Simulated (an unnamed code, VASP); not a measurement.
# Cross-check of AlHO2 (delta-AlOOH) between VASP and the unnamed code, part 2 of 2

Aim: how closely do two programs agree when they are given the same cell, functional and k mesh? The cell is taken from a series of runs on this material, whose earlier steps may have relaxed, scaled, displaced or heated it; both programs get it as it stands.

VASP 6.6.1 and the unnamed code.

So far: Starting point; VASP: G0W0 gap, LDA.

**3. The unnamed code: G0W0 gap, LDA**

Level of this step: the unnamed code beside VASP: G0W0 on Kohn-Sham DFT, plane waves, LDA (unnamed code).

Unnamed-code runs on norm-conserving files, of PseudoDojo where its log says so.

The same cell, functional (in two slightly different forms) and mesh now go to the unnamed code.

Contents of input.yaml:

```yaml
crystal:
  lattice:
    - [2.83203, 0.0, 0.0]
    - [0.0, 4.22417, 0.0]
    - [0.0, 0.0, 4.71247]
  atoms:
    - { symbol: Al, position: [0.0, 0.7251, 0.0] }
    - { symbol: Al, position: [0.5, 0.2749, 0.5] }
    - { symbol: H, position: [0.0, 0.8002, 0.4834] }
    - { symbol: H, position: [0.5, 0.1998, 0.9834] }
    - { symbol: O, position: [0.0, 0.5013, 0.656] }
    - { symbol: O, position: [0.5, 0.4987, 0.156] }
    - { symbol: O, position: [0.0, 0.0008, 0.353] }
    - { symbol: O, position: [0.5, 0.9992, 0.853] }
kpoints:
  mp_grid: { grid: [4, 2, 2] }
hamiltonian:
  xc: lda
  pseudopotentials: { kind: nc, accuracy: standard }
scf:
  occupations: { method: fixed }
gw:
  n_empty_bands: 37
  ecut_chi: 114.29
  qp_bands: [v2, c2]
  qp_kpoints: [[0.0, 0.0, 0.0]]
  screening: { model: contour_deformation }
  pair_densities: pseudo
basis:
  ecutwfc: 979.61
```

Run with:

```bash
> dft run input.yaml --threads 4 --pin off --max-ram 5529MiB --backend cpu --events-out ev --progress --plain --runs-dir out
```

What it wrote:

```text
Warning: basis.ecutwfc = 979.61 eV is below the records' recommended 1142.878222 eV, and the density's cutoff is lower with it unless basis.ecutrho_ratio is high enough to keep the records' density cutoff: compare with a run at a higher cutoff
Engine: dft, aarch64-unknown-linux-gnu
Pseudopotentials: kind: nc
Pseudopotential: Al, nc, valence charge 3, recommended cutoff 598.650497 eV (normal), Al.nc.paw (PseudoDojo's, or run here from an input of PseudoDojo's; its table is named by hamiltonian.pseudopotentials.accuracy)
Pseudopotential: H, nc, valence charge 1, recommended cutoff 1006.821291 eV (normal), H.nc.paw (PseudoDojo's, or run here from an input of PseudoDojo's; its table is named by hamiltonian.pseudopotentials.accuracy)
Pseudopotential: O, nc, valence charge 6, recommended cutoff 1142.878222 eV (normal), O.nc.paw (PseudoDojo's, or run here from an input of PseudoDojo's; its table is named by hamiltonian.pseudopotentials.accuracy)
Functional definition: SPW92
  exchange = slater_x
  correlation = pw_c
Crystal: 8 atoms, lattice volume = 56.375 Å³
Basis set: ecut = 979.61 eV, 3891 PW (Γ)
Bands: 24, of which v1, the nominal top of the filled ones, is band 16 counted from 1 (15 counted from 0)
Symmetry: 4 space group operations
Space group: Pmn21 (ITA 31), of the structure as read, at distance tolerance 3.8e-5 Å
k-points: 12 of 16
Non-local potential: Al, projectors of the file, l = 0: 2, l = 1: 2, l = 2: 2
Non-local potential: H, projectors of the file, l = 0: 2, l = 1: 1
Non-local potential: O, projectors of the file, l = 0: 2, l = 1: 2, l = 2: 1
Initial density: superposition of atomic densities (chi_scale 0.1, normalization cell, long waves kept (reshape's long-wave potential 0.00 eV rms))
Initial wavefunctions: pseudopotential atomic-orbital guess
Functional: x = slater, c = lda
SCF iter   1: F=—  HF=-1970.338162 eV  |F-HF|=—  |Δ(HF+E_count)|=         —  Δρ=1.34e-1  dr2=8.85e0  ethr=3.10e-3  ⟨swp⟩=5.3  Hψ=1262  notcnv=0  defer=58
preconditioner: auto → none  [insulator: Δε(μ)=7.336 eV  Ē_g=19.173 eV  n_scr=10 (ndim 8)  ℏωp=28.0 eV  f_vac=0.000  ε∞_Penn≈3.1]
SCF iter   2: F=—  HF=-1967.779175 eV  |F-HF|=—  |Δ(HF+E_count)|=    2.56e0  Δρ=6.51e-2  dr2=9.73e-1  ethr=3.10e-3  ⟨swp⟩=3.1  Hψ=668  notcnv=0  defer=67
SCF iter   3: F=—  HF=-1967.515940 eV  |F-HF|=—  |Δ(HF+E_count)|=   2.63e-1  Δρ=2.10e-2  dr2=1.07e-1  ethr=3.04e-3  ⟨swp⟩=2.7  Hψ=542  notcnv=0  defer=66
SCF iter   4: F=—  HF=-1967.500589 eV  |F-HF|=—  |Δ(HF+E_count)|=   1.54e-2  Δρ=9.29e-3  dr2=3.82e-2  ethr=3.35e-4  ⟨swp⟩=2.6  Hψ=448  notcnv=0  defer=72
SCF iter   5: F=—  HF=-1967.490274 eV  |F-HF|=—  |Δ(HF+E_count)|=   1.03e-2  Δρ=8.36e-4  dr2=2.36e-4  ethr=1.19e-4  ⟨swp⟩=2.7  Hψ=485  notcnv=0  defer=72
SCF iter   6: F=—  HF=-1967.490195 eV  |F-HF|=—  |Δ(HF+E_count)|=   7.93e-5  Δρ=2.01e-4  dr2=1.60e-5  ethr=7.39e-7  ⟨swp⟩=2.2  Hψ=490  notcnv=0  defer=72
SCF iter   7: F=—  HF=-1967.490191 eV  |F-HF|=—  |Δ(HF+E_count)|=   3.21e-6  Δρ=4.40e-5  dr2=3.19e-7  ethr=5.00e-8  ⟨swp⟩=2.3  Hψ=406  notcnv=0  defer=55
SCF iter   8: F=-1967.490191 eV  HF=-1967.490191 eV  |F-HF|=2.38e-9  |Δ(HF+E_count)|=   1.01e-8  Δρ=5.04e-6  dr2=4.75e-9  ethr=3.13e-10  ⟨swp⟩=10.6  Hψ=1509  notcnv=0
SCF 1 converged in 8 iterations: F = -1967.490191 eV  dr2 = 4.75e-9
NSCF: frozen V_eff on 12 k-points
G₀W₀ screening: q 1/12
[... further progress lines ...]
SCF converged after 8 iterations
Free energy (F): -1967.490191 eV
Harris-Foulkes:  -1967.490191 eV  (|F-HF|=2.38e-9)
Internal energy: -1967.490191 eV  (E = F + TS)
E sigma→0 (E₀):  -1967.490191 eV
Fermi energy:    6.420580 eV
--- Per-component energies (eV) ---
  E_band       = -10.251025
  E_kinetic    = 1312.144329
  E_local      = -1379.508280  (includes V_loc(G=0)·N_el)
  E_nonlocal   = -286.127981
  E_hartree    = 473.798861
  E_xc         = -538.689099
  E_vxc        = -604.354987  (∫ρ·V_xc dr)
  E_ewald      = -1549.108022
  E_smearing   = -0.000000  (= −TS)
  E_closure    = 0.000000  (closes the sum)
  Σ components = -1967.490191   (vs F -1967.490191, Δ=0.00e0)
--- Band table (eV; the first three rows and the last of 12) ---
  k-point 0: bands = [... 12 lower, 5.3867, 5.8430, 6.1971, 6.4206, 12.4290, 15.3835, 15.5268, 16.9875, ... 4 higher]
  k-point 1: bands = [... 12 lower, 5.4871, 5.4871, 5.6849, 5.6849, 15.0033, 15.0033, 17.2071, 17.2071, ... 4 higher]
  k-point 2: bands = [... 12 lower, 4.9829, 5.4412, 5.6845, 6.3565, 14.6456, 15.0775, 15.3657, 15.4620, ... 4 higher]
  k-point 11: bands = [... 12 lower, 4.4287, 4.4287, 5.6635, 5.6635, 15.8246, 15.8246, 16.3512, 16.3512, ... 4 higher]
--- G₀W₀: contour deformation, 5 samples at zero and on the imaginary axis and 1 off it, 16 q-points, 37 empty bands' worth ---
  eigenvalues of the whole cell's RPA ε∞ on this k-mesh (on a slab, of 1 + 4πα/V) = 3.0143, 3.1342, 3.2368; static W/v taken at q = 0 is 0.317816
  bands read: the sum over 53 bands ends inside a degenerate multiplet in 8 slots, whose members it reads at an even weight; the widest, k=1: bands 53 to 54 (counted from 1) at 1/2 each
    ik  band        ε_KS         Σx   Σc(E_QP)       V_xc       Z   E_QP_lin       E_QP  E_QP is
     0    15      6.1971   -26.1558     4.8641   -20.4349  0.8101     5.3353     5.3404  root
     0    16      6.4206   -26.0514     4.9454   -20.2661  0.8085     5.5758     5.5807  root
     0    17     12.4290    -8.8912    -3.5579   -14.1578  0.8476    14.1532    14.1377  root
     0    18     15.3835    -4.6550    -3.8446   -10.3648  0.8627    17.2688    17.2487  root
```

The job ended after 8.5 s (4 threads of Arm Neoverse N1, shared host; peak memory 0.46 GiB).

Reading the cycles: dr2 is the Hartree energy of the density residual (eV), the measure of convergence; HF is the Harris–Foulkes estimate of the energy, which meets the free energy F at convergence.

**4. Comparison**

Known differences besides the potentials themselves: the two LDA forms differ slightly; fixed occupations in the unnamed code, narrow Gaussian smearing in VASP; the cutoff is 979.61 eV in the unnamed code and 440 eV in VASP; VASP's log shows a relativistic correction to its local exchange, the unnamed code's none; the unnamed code integrates over frequency by contour deformation, VASP on a grid of NOMEGA points; the unnamed code's G0W0 levels solve the quasiparticle equation, VASP's are linearised; the unnamed code's log warns that its cutoff lies below the recommended one. Total energies have different zeros and are not compared.

Compared:

| quantity | unnamed code | VASP | difference |
| --- | --- | --- | --- |
| G0W0 gap on the mesh (eV) | 8.56 | 8.61 | -0.05 |
| Kohn-Sham gap under it (eV) | 6.01 | 5.97 | +0.04 |

**5. Results**

| Property | Result |
| --- | --- |
| difference in G0W0 gap on the mesh (G0W0 gap, LDA) | -0.049 eV |

The difference in G0W0 gap on the mesh is -0.049 eV (G0W0 gap, LDA). Such differences can come from data sets, numerical settings and the points named under the comparisons, not from the functional's error against experiment.

[Lines on the potential files, build, host, timing and source positions are cut from VASP's logs without a mark.]

[Logs are printed without paths, hosts, clocks, repeated set-up lines and the standing remarks that a program may print on its own settings, such as how far it seeks lower states.]

[Hosts, paths, dates, database ids (printed as entryN), source tags and the programs' standing remarks are cut or masked in the printed files.]

[VASP runs that did not converge can be left out without a line of their own.]
